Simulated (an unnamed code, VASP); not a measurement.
# Cross-check of AlAs between VASP and the unnamed code, part 2 of 2

One calculation is typed for both programs; each brings its own data sets. How far apart do they land? The cell is taken from a series of runs on this material, whose earlier steps may have relaxed, scaled, displaced or heated it; both programs get it as it stands.

VASP 6.6.1 and the unnamed code.

So far: The starting structure; VASP: zone-centre phonons, PBE, pair 1.

## 3. The unnamed code: zone-centre phonons, PBE, pair 1

Level of this step: the unnamed code beside VASP: Kohn-Sham DFT, plane waves, PBE (unnamed code).

The unnamed code runs on its PAW soft_1 files.

The same cell, functional and mesh now go to the unnamed code, which takes its cutoff from its data sets.

input.yaml reads:

```yaml
crystal:
  lattice:
    - [0.0, 2.7651802132, 2.7651802132]
    - [2.7651802132, 0.0, 2.7651802132]
    - [2.7651802132, 2.7651802132, 0.0]
  atoms:
    - { symbol: Al, position: [0.0, 0.0, 0.0] }
    - { symbol: As, position: [0.75, 0.75, 0.75] }
kpoints:
  mp_grid: { grid: [12, 12, 12] }
hamiltonian:
  xc: pbe
  pseudopotentials: { kind: paw, paw: { folder: soft_1 } }
scf:
  occupations: { method: fixed }
output:
  eigenvalues: true
phonons:
  method: dfpt
  dielectric: true
  rigid_motions: translations
```

The run is started by

```sh
$ dft run input.yaml --threads 4 --pin off --max-ram 10240MiB --backend cpu --events-out ev --progress --plain --runs-dir out
```

Numbers of over 12 decimals in the logs are rounded to 6 here.

What it wrote:

```text
Engine: dft, aarch64-unknown-linux-gnu
Pseudopotentials: kind: paw
Pseudopotential: Al, paw, valence charge 3, recommended cutoff 420 eV (normal), soft_1/Al.paw
Pseudopotential: As, paw, valence charge 15, recommended cutoff 420 eV (normal), soft_1/As.paw
Functional definition: PBE
  parameter kappa = 0.804
  parameter beta = 0.066725
  exchange = pbe_x(kappa = kappa, mu = beta*pi^2/3)
  correlation = pbe_c(beta = beta)
Crystal: 2 atoms, lattice volume = 42.286 Å³
Basis set: ecut = 420 eV, 869 PW (Γ), exchange–correlation on 54×54×54 points (8 copies of the dense FFT grid, shifted against one another)
Bands: 13, of which v1, the nominal top of the filled ones, is band 9 counted from 1 (8 counted from 0)
Symmetry: 24 space group operations
k-points: 280 of 1728 (irreducible under 4 space group operations, time reversal used)
Non-local potential: Al, projectors of the file, l = 0: 2, l = 1: 2, l = 2: 1
Non-local potential: As, projectors of the file, l = 0: 2, l = 1: 2, l = 2: 3, l = 3: 1
PAW form: soft (Blöchl's): semilocal exchange-correlation on the pseudo side does not see the compensation charge
PAW one-centre angular grid: Al, 110 points (default); XC on 64 Gauss nodes
PAW one-centre angular grid: As, 590 points (default); XC on 64 Gauss nodes
Initial density: superposition of atomic densities (chi_scale 0.1, normalization cell, long waves kept (reshape's long-wave potential 0.00 eV rms))
Initial wavefunctions: pseudopotential atomic-orbital guess
Functional: x = pbe(κ = 0.804, μ = 0.219515), c = pbe(β = 0.066725)
SCF iter   1: F=—  HF=-5394.656192 eV  |F-HF|=—  |Δ(HF+E_count)|=         —  Δρ=3.95e-2  dr2=7.21e-1  ethr=3.10e-3  ⟨swp⟩=4.4  Hψ=18664  notcnv=0  defer=474
preconditioner: auto → none  [insulator: Δε(μ)=1.710 eV  Ē_g=10.485 eV  n_scr=14 (ndim 8)  ℏωp=16.2 eV  f_vac=0.000  ε∞_Penn≈3.4]
SCF iter   2: F=—  HF=-5394.520616 eV  |F-HF|=—  |Δ(HF+E_count)|=   1.36e-1  Δρ=1.78e-2  dr2=9.88e-2  ethr=3.10e-3  ⟨swp⟩=2.1  Hψ=6582  notcnv=0  defer=502
SCF iter   3: F=—  HF=-5394.508460 eV  |F-HF|=—  |Δ(HF+E_count)|=   1.22e-2  Δρ=4.17e-3  dr2=8.15e-3  ethr=5.49e-4  ⟨swp⟩=2.8  Hψ=6665  notcnv=0  defer=507
SCF iter   4: F=—  HF=-5394.505615 eV  |F-HF|=—  |Δ(HF+E_count)|=   2.85e-3  Δρ=9.26e-4  dr2=1.87e-4  ethr=4.53e-5  ⟨swp⟩=2.0  Hψ=6742  notcnv=0  defer=540
SCF iter   5: F=—  HF=-5394.505664 eV  |F-HF|=—  |Δ(HF+E_count)|=   4.88e-5  Δρ=1.88e-4  dr2=5.74e-6  ethr=1.04e-6  ⟨swp⟩=2.2  Hψ=4996  notcnv=0  defer=546
SCF iter   6: F=—  HF=-5394.505669 eV  |F-HF|=—  |Δ(HF+E_count)|=   5.82e-6  Δρ=2.49e-5  dr2=1.24e-7  ethr=3.19e-8  ⟨swp⟩=2.0  Hψ=4386  notcnv=0
SCF iter   7: F=—  HF=-5394.505669 eV  |F-HF|=—  |Δ(HF+E_count)|=   4.87e-9  Δρ=1.45e-6  dr2=9.24e-10  ethr=6.88e-10  ⟨swp⟩=2.0  Hψ=6102  notcnv=0
SCF iter   8: F=-5394.505669 eV  HF=-5394.505669 eV  |F-HF|=4.55e-12  |Δ(HF+E_count)|=   1.17e-9  Δρ=1.18e-7  dr2=4.83e-12  ethr=1.00e-12  ⟨swp⟩=7.8  Hψ=21922  notcnv=0
SCF 1 converged in 8 iterations: F = -5394.505669 eV  dr2 = 4.83e-12
  greatest PAW one-centre occupation: 0.999 electrons in one spin orbital (limit 2), on the As atom at site 1 (counted from 0), in its partial waves of l = 2
NSCF: frozen V_eff on 1 k-points
DFPT response loops at Γ: preconditioner auto → none (the input reference at scf.mixing.eps_inf says where Resta's filter doesn't serve); β = 0.50; Broyden in place of MSR1
── the response to a field inside a basis, on 12×12×12 k-points: an SCF that follows is theirs, and a resumed run solves both again ──
Bands: 10, of which v1, the nominal top of the filled ones, is band 9 counted from 1 (8 counted from 0)
k-points: 182 of 1728 (irreducible under 6 space group operations, time reversal used)
Initial density: handed on by an earlier stage of this run
Initial wavefunctions: pseudopotential atomic-orbital guess (no wavefunctions were taken with the density)
Eigensolver: Dense (182 Hₖ)
SCF iter   1: F=—  HF=-5394.504227 eV  |F-HF|=—  |Δ(HF+E_count)|=         —  Δρ=6.09e-5  dr2=5.50e-7  ethr=1.00e-1
preconditioner: auto → none  [insulator: Δε(μ)=1.419 eV  Ē_g=7.996 eV  n_scr=14 (ndim 8)  ℏωp=16.2 eV  f_vac=0.001  ε∞_Penn≈5.1]
SCF iter   2: F=—  HF=-5394.504227 eV  |F-HF|=—  |Δ(HF+E_count)|=   6.68e-7  Δρ=3.38e-5  dr2=1.93e-7  ethr=3.06e-9
SCF iter   3: F=-5394.504228 eV  HF=-5394.504228 eV  |F-HF|=5.81e-9  |Δ(HF+E_count)|=   3.10e-7  Δρ=7.23e-6  dr2=1.57e-8  ethr=1.07e-9
SCF 1 converged in 3 iterations: F = -5394.504228 eV  dr2 = 1.57e-8
DFPT response loops at Γ: mixed as the last ones told, above
SCF converged after 8 iterations
Free energy (F): -5394.505669 eV
Harris-Foulkes:  -5394.505669 eV  (|F-HF|=4.55e-12)
Internal energy: -5394.505669 eV  (E = F + TS)
E sigma→0 (E₀):  -5394.505669 eV
Fermi energy:    6.882166 eV
--- Per-component energies (eV) ---
  E_band       = -258.602171
  E_kinetic    = 123.096336
  E_local      = -2324.902335  (includes V_loc(G=0)·N_el)
  E_nonlocal   = -382.876576
  E_hartree    = 1273.209531
  E_xc         = -109.366017
  E_vxc        = -104.578015  (∫ρ·V_xc dr)
  E_paw        = -2482.981272  (= ΣΔE_a)
  E_vpaw       = -115.760769  (= ΣTr[D̂ρ^β])
  E_aug_tail   = -0.000006  (compensation charges beyond the density's cutoff)
  E_ewald      = -1490.685331
  E_smearing   = -0.000000  (= −TS)
  E_closure    = 0.000000  (closes the sum)
  Σ components = -5394.505669   (vs F -5394.505669, Δ=0.00e0)
--- Band table (eV; the first three rows and the last of 280) ---
  k-point 0: bands = [... 5 lower, -5.3871, 6.8822, 6.8822, 6.8822, 9.5047, 11.3102, 11.3102, 11.3102]
  k-point 1: bands = [... 5 lower, -5.3125, 6.1132, 6.8008, 6.8008, 9.9728, 11.4570, 11.4570, 11.4680]
  k-point 2: bands = [... 5 lower, -5.0945, 4.7432, 6.6031, 6.6031, 10.0795, 11.7696, 11.7696, 12.4304]
  k-point 279: bands = [... 5 lower, -3.1499, 1.6158, 3.4389, 3.8297, 11.2330, 12.8546, 12.8979, 13.0315]
--- Phonons (Γ-DFPT): 2 representative perturbations + reference, on 280 of 1728 k-points (Σ response iterations 7) ---
  k mesh reduced under 4 symmetry operations, with k and −k counted as one. Each operation leaves every solved perturbation unchanged. A smaller set is not considered because the run solves the response to a homogeneous field
  ASR residual: 5.956e-5 → 0.000e0 eV/Å²; symmetrization residual: 2.217e-6 eV/Å²
  ASR residual per site (eV/Å²): 1.23e-5 5.96e-5
  Γ frequencies (cm⁻¹): 0.00 0.00 0.00 389.36 389.36 389.36
  ε∞ (high-frequency dielectric tensor):
        8.979179     0.000000    -0.000000
        0.000000     8.979179     0.000000
       -0.000000     0.000000     8.979179
  ε⁰ (static dielectric tensor: ions relaxed, cell fixed):
       10.668149     0.000000    -0.000000
        0.000000    10.668149     0.000000
       -0.000000     0.000000    10.668149
  ε⁰ − ε∞ (ionic part):
        1.688970    -0.000000     0.000000
       -0.000000     1.688970     0.000000
        0.000000     0.000000     1.688970
  softest optical mode at Γ: 389.36 cm⁻¹; the repairs (sum rule, projections) moved no ω² at Γ by more than (0.59 cm⁻¹)²
  Born effective charges Z* (e; rows j = field, columns β = displacement):
    site 0:
         2.08928   -0.00000   -0.00000
        -0.00000    2.08928   -0.00000
         0.00000    0.00000    2.08928
    site 1:
        -2.08928    0.00000    0.00000
         0.00000   -2.08928    0.00000
        -0.00000   -0.00000   -2.08928
  Z* charge neutrality: 4.062e-5 e pre-enforcement
  solved inside a basis spanned on kpoints, on 12×12×12 k-points, its susceptibility summed on 16×16×16: ε∞ is read to err by 2.5e-2, Z* by 1.6e-2 e (field_mesh: kpoints solves on kpoints); Z* is corrected for what the basis lacks
  optical modes at Γ without the LO–TO term, one row a degenerate level:
      ω (cm⁻¹)  modes    IR ((D/Å)²/amu)
        389.36      3            15.2297
  optical modes at Γ + LO–TO along q̂ = [1.0000, 0.0000, 0.0000]:
      ω (cm⁻¹)  modes    IR ((D/Å)²/amu)
        389.36      2            10.1531
        424.40      1             5.0766
  optical modes at Γ + LO–TO along q̂ = [0.0000, 1.0000, 0.0000]:
      ω (cm⁻¹)  modes    IR ((D/Å)²/amu)
        389.36      2            10.1531
        424.40      1             5.0766
  optical modes at Γ + LO–TO along q̂ = [0.0000, 0.0000, 1.0000]:
      ω (cm⁻¹)  modes    IR ((D/Å)²/amu)
        389.36      2            10.1531
        424.40      1             5.0766
```

The job ended after 34 s (4 threads of Arm Neoverse V1, shared host; peak memory 0.81 GiB).

## 4. Side by side

Known differences besides the potentials themselves: fixed occupations in the unnamed code, narrow Gaussian smearing in VASP; VASP's response is taken on the typed mesh, the unnamed code refines its own for the field response alone; the data sets hold 18 valence electrons in the unnamed code (on its PAW soft_1 files) and 8 in VASP; the cutoff is 420 eV in the unnamed code and 500 eV in VASP. Total energies have different zeros and are not compared.

Both answers:

```csv
quantity,unnamed code,VASP,difference
ε∞ xx,8.98,9.03,-0.58 %
ε∞ yy,8.98,9.03,-0.58 %
ε∞ zz,8.98,9.03,-0.58 %
Born charge of Al1 (mean of the diagonal) (e),2.09,2.07,+0.02
Born charge of As2 (mean of the diagonal) (e),-2.09,-2.07,-0.02
optical mode 1 to 3 (cm⁻¹),389.4,391.1,-0.44 %
```

Modes are paired by rising frequency, not by their patterns, so a pair may set unlike modes beside each other; they are those without the splitting of longitudinal modes.

## 5. VASP: zone-centre phonons, PBE, pair 2

Second derivatives magnify differences that forces hide, and they need a tight electronic threshold. The cell compared in this pair holds 43.23 Å³, against 42.29 Å³ for the pair before.

INCAR reads:

```
SYSTEM = AlAs
PREC = Accurate
ENCUT = 500
EDIFF = 1E-08
NELM = 120
ISMEAR = 0
SIGMA = 0.01
LREAL = .FALSE.
ALGO = Normal
GGA = PE
NBANDS = 10
LORBIT = 11
LWAVE = .FALSE.
LCHARG = .FALSE.
ISIF = 2
IBRION = 8
LEPSILON = .TRUE.
LASPH = .TRUE.
GGA_COMPAT = .FALSE.
EFERMI = MIDGAP
KPAR = 2
```

POSCAR reads:

```
AlAs
1.0
    0.0000000000      2.7855131509      2.7855131509
    2.7855131509      0.0000000000      2.7855131509
    2.7855131509      2.7855131509      0.0000000000
Al As
1 1
Direct
    0.0000000000      0.0000000000      0.0000000000
    0.7500000000      0.7500000000      0.7500000000
```

KPOINTS reads:

```
Automatic mesh
0
Gamma
12 12 12
0 0 0
```

Potentials, in the order of the species: Al and As (PBE family, release 64).

The run is started by

```sh
$ mpirun -np 2 vasp_std
```

What it wrote:

```text
[... set-up lines as in an earlier step ...]
 entering main loop
       N       E                     dE             d eps       ncg     rms          rms(c)
DAV:   1     0.143144555700E+02    0.14314E+02   -0.30622E+03  1448   0.593E+02
DAV:   2    -0.869889788643E+01   -0.23013E+02   -0.21986E+02  1864   0.886E+01
DAV:   3    -0.954088474381E+01   -0.84199E+00   -0.84094E+00  1862   0.183E+01
DAV:   4    -0.954652157470E+01   -0.56368E-02   -0.56364E-02  1664   0.173E+00
[...]
DAV:  12    -0.931161784891E+01    0.27775E-06   -0.13933E-06  1588   0.668E-03    0.211E-03
DAV:  13    -0.931161791511E+01   -0.66195E-07   -0.48409E-07  1626   0.320E-03    0.166E-03
DAV:  14    -0.931161791980E+01   -0.46933E-08   -0.38667E-08  1614   0.958E-04
   1 F= -.93116179E+01 E0= -.93116179E+01  d E =0.000000E+00
 Linear response reoptimize wavefunctions to high precision
DAV:   1    -0.931161792586E+01   -0.60609E-08   -0.30083E-09  1656   0.282E-04
DAV:   2    -0.931161792587E+01   -0.26716E-11   -0.18027E-11   786   0.329E-05
 Linear response G [H, r] |phi>, progress :
  Direction:   1
[...]
RMM:   9    -0.595856099155E-02    0.29329E-08    0.32959E-08  9647   0.769E-05    0.592E-06
 first order change of Fermi-energy   0.94343E+00
 force on displaced ion       1 direction 1 : -10.617   0.000   0.000
 Born effective charge ion    1 direction 1 :   2.083   0.000   0.000
 Linear response progress:
  Degree of freedom:   2/  2
       N       E                     dE             d eps       ncg     rms          rms(c)
RMM:   1    -0.448190635668E-01   -0.44819E-01    0.85158E-02 12670   0.116E+00
RMM:   2    -0.449553000897E-01   -0.13624E-03   -0.96265E-04  8930   0.195E-01    0.891E-02
RMM:   3    -0.451903107799E-01   -0.23501E-03   -0.90658E-05  9227   0.427E-02    0.516E-02
RMM:   4    -0.457084179476E-01   -0.51811E-03   -0.77288E-05  9035   0.409E-02    0.687E-03
[...]
RMM:   9    -0.456978796632E-01   -0.13666E-06   -0.60782E-09  9740   0.124E-04    0.979E-06
RMM:  10    -0.456978928442E-01   -0.13181E-07   -0.25305E-09 10318   0.683E-05    0.580E-06
RMM:  11    -0.456979012143E-01   -0.83700E-08   -0.30960E-08  9333   0.628E-05    0.141E-06
 first order change of Fermi-energy  -0.94318E+00
 force on displaced ion       2 direction 1 : -10.618   0.000   0.000
 Born effective charge ion    2 direction 1 :  -2.087   0.000   0.000
 Born effective charges drift removed
 Linear response finished
```

OUTCAR, selected parts (step 5):

```text
  Total        1.8748441      1.8748441      1.8748441      0.0000000     -0.0000000      0.0000000
  in kB       69.4912461     69.4912461     69.4912461      0.0000000     -0.0000000      0.0000000
  external PRESSURE =      69.4912461 kB  Pullay stress =       0.0000000 kB

 POSITION                                       TOTAL-FORCE (eV/Angst)
 -----------------------------------------------------------------------------------
      0.00000      0.00000      0.00000         0.000000     -0.000000      0.000000
      4.17827      4.17827      4.17827         0.000000      0.000000     -0.000000
 -----------------------------------------------------------------------------------
    total drift:                               -0.000000     -0.000000     -0.000000

 MACROSCOPIC STATIC DIELECTRIC TENSOR (including local field effects in DFT)
 ------------------------------------------------------
           9.111728     0.000000    -0.000000
           0.000000     9.111728    -0.000000
           0.000000     0.000000     9.111728
 ------------------------------------------------------

 MACROSCOPIC STATIC DIELECTRIC TENSOR IONIC CONTRIBUTION
 ------------------------------------------------------
           1.716568     0.000000     0.000000
          -0.000000     1.716568     0.000000
           0.000000     0.000000     1.716568
 ------------------------------------------------------

[... 1 part as in an earlier step ...]

[... 1 further part left out ...]
```

The dielectric response converges more slowly with the mesh than energies do, so tensor and charges may still move on a finer one.

## 6. The unnamed code: zone-centre phonons, PBE, pair 2

The same cell, functional and mesh now go to the unnamed code, which takes its cutoff from its data sets.

The cell is taken from a series of runs on this material, whose earlier steps may have relaxed, scaled, displaced or heated it; both programs get it as it stands.

input.yaml, the sections that differ from step 3:

```yaml
crystal:
  lattice:
    - [0.0, 2.7855131509, 2.7855131509]
    - [2.7855131509, 0.0, 2.7855131509]
    - [2.7855131509, 2.7855131509, 0.0]
  atoms:
    - { symbol: Al, position: [0.0, 0.0, 0.0] }
    - { symbol: As, position: [0.75, 0.75, 0.75] }
# kpoints, hamiltonian, scf, output, phonons: as in step 3
```

The run is started by

```sh
$ dft run input.yaml --threads 4 --pin off --max-ram 10240MiB --backend cpu --events-out ev --progress --plain --runs-dir out
```

What it wrote:

```text
[...]
Crystal: 2 atoms, lattice volume = 43.226 Å³
Basis set: ecut = 420 eV, 869 PW (Γ), exchange–correlation on 54×54×54 points (8 copies of the dense FFT grid, shifted against one another)
Bands: 13, of which v1, the nominal top of the filled ones, is band 9 counted from 1 (8 counted from 0)
Symmetry: 24 space group operations
k-points: 280 of 1728 (irreducible under 4 space group operations, time reversal used)
[...]
optical modes at Γ + LO–TO along q̂ = [1.0000, 0.0000, 0.0000]:
      ω (cm⁻¹)  modes    IR ((D/Å)²/amu)
[...]
optical modes at Γ + LO–TO along q̂ = [0.0000, 1.0000, 0.0000]:
      ω (cm⁻¹)  modes    IR ((D/Å)²/amu)
        379.83      2            10.2913
        415.09      1             5.1457
  optical modes at Γ + LO–TO along q̂ = [0.0000, 0.0000, 1.0000]:
      ω (cm⁻¹)  modes    IR ((D/Å)²/amu)
        379.83      2            10.2913
        415.09      1             5.1457
[key lines of the parts left out:]
SCF converged after 8 iterations
Free energy (F): -5394.551216 eV
Fermi energy:    6.633474 eV
```

Elapsed: 35 s, on 4 threads of Arm Neoverse V1, shared host; peak memory 0.82 GiB.

## 7. Side by side

What differs besides the data sets and the points named for the pairs above, as far as they apply: the data sets hold 18 valence electrons in the unnamed code (on its PAW soft_1 files) and 8 in VASP. Total energies have different zeros and are not compared.

Both answers:

| quantity | unnamed code | VASP | difference |
| --- | --- | --- | --- |
| ε∞ xx | 9.06 | 9.11 | -0.60 % |
| ε∞ yy | 9.06 | 9.11 | -0.60 % |
| ε∞ zz | 9.06 | 9.11 | -0.60 % |
| Born charge of Al1 (mean of the diagonal) (e) | 2.10 | 2.09 | +0.02 |
| Born charge of As2 (mean of the diagonal) (e) | -2.10 | -2.09 | -0.02 |
| optical mode 1 to 3 (cm⁻¹) | 379.8 | 381.5 | -0.44 % |

Modes are paired by rising frequency, not by their patterns, so a pair may set unlike modes beside each other; they are those without the splitting of longitudinal modes.

## 8. Results

- r.m.s. difference of the optical zone-centre modes, each program's sorted by frequency (zone-centre phonons, PBE, pair 1): 1.7 cm⁻¹
- difference in ε∞ xx (zone-centre phonons, PBE, pair 1): -0.6 %
- r.m.s. difference of the optical zone-centre modes, each program's sorted by frequency (zone-centre phonons, PBE, pair 2): 1.7 cm⁻¹
- difference in ε∞ xx (zone-centre phonons, PBE, pair 2): -0.6 %

**Reading.** The r.m.s. difference of the optical zone-centre modes, each program's sorted by frequency is 1.7 cm⁻¹ (zone-centre phonons, PBE, pair 1). The data sets hold unlike numbers of valence electrons (18 in the unnamed code and 8 in VASP), so part of the differences may come from the potentials. Among the rows given in per cent, the largest difference of the zone-centre phonons, PBE, pair 1 pair is in ε∞ xx, -0.6 %. Among the rows given in per cent, the largest difference of the zone-centre phonons, PBE, pair 2 pair is in ε∞ xx, -0.6 %. Such differences can come from data sets, numerical settings and the points named under the comparisons, not from the functional's error against experiment.

[Lines on the potential files, build, host, timing and source positions are cut from VASP's logs without a mark.]

[Logs are printed without paths, hosts, clocks, repeated set-up lines and the standing remarks that a program may print on its own settings, such as how far it seeks lower states.]

[Hosts, paths, dates, database ids (printed as entryN), source tags and the programs' standing remarks are cut or masked in the printed files.]

[VASP runs that did not converge can be left out without a line of their own.]
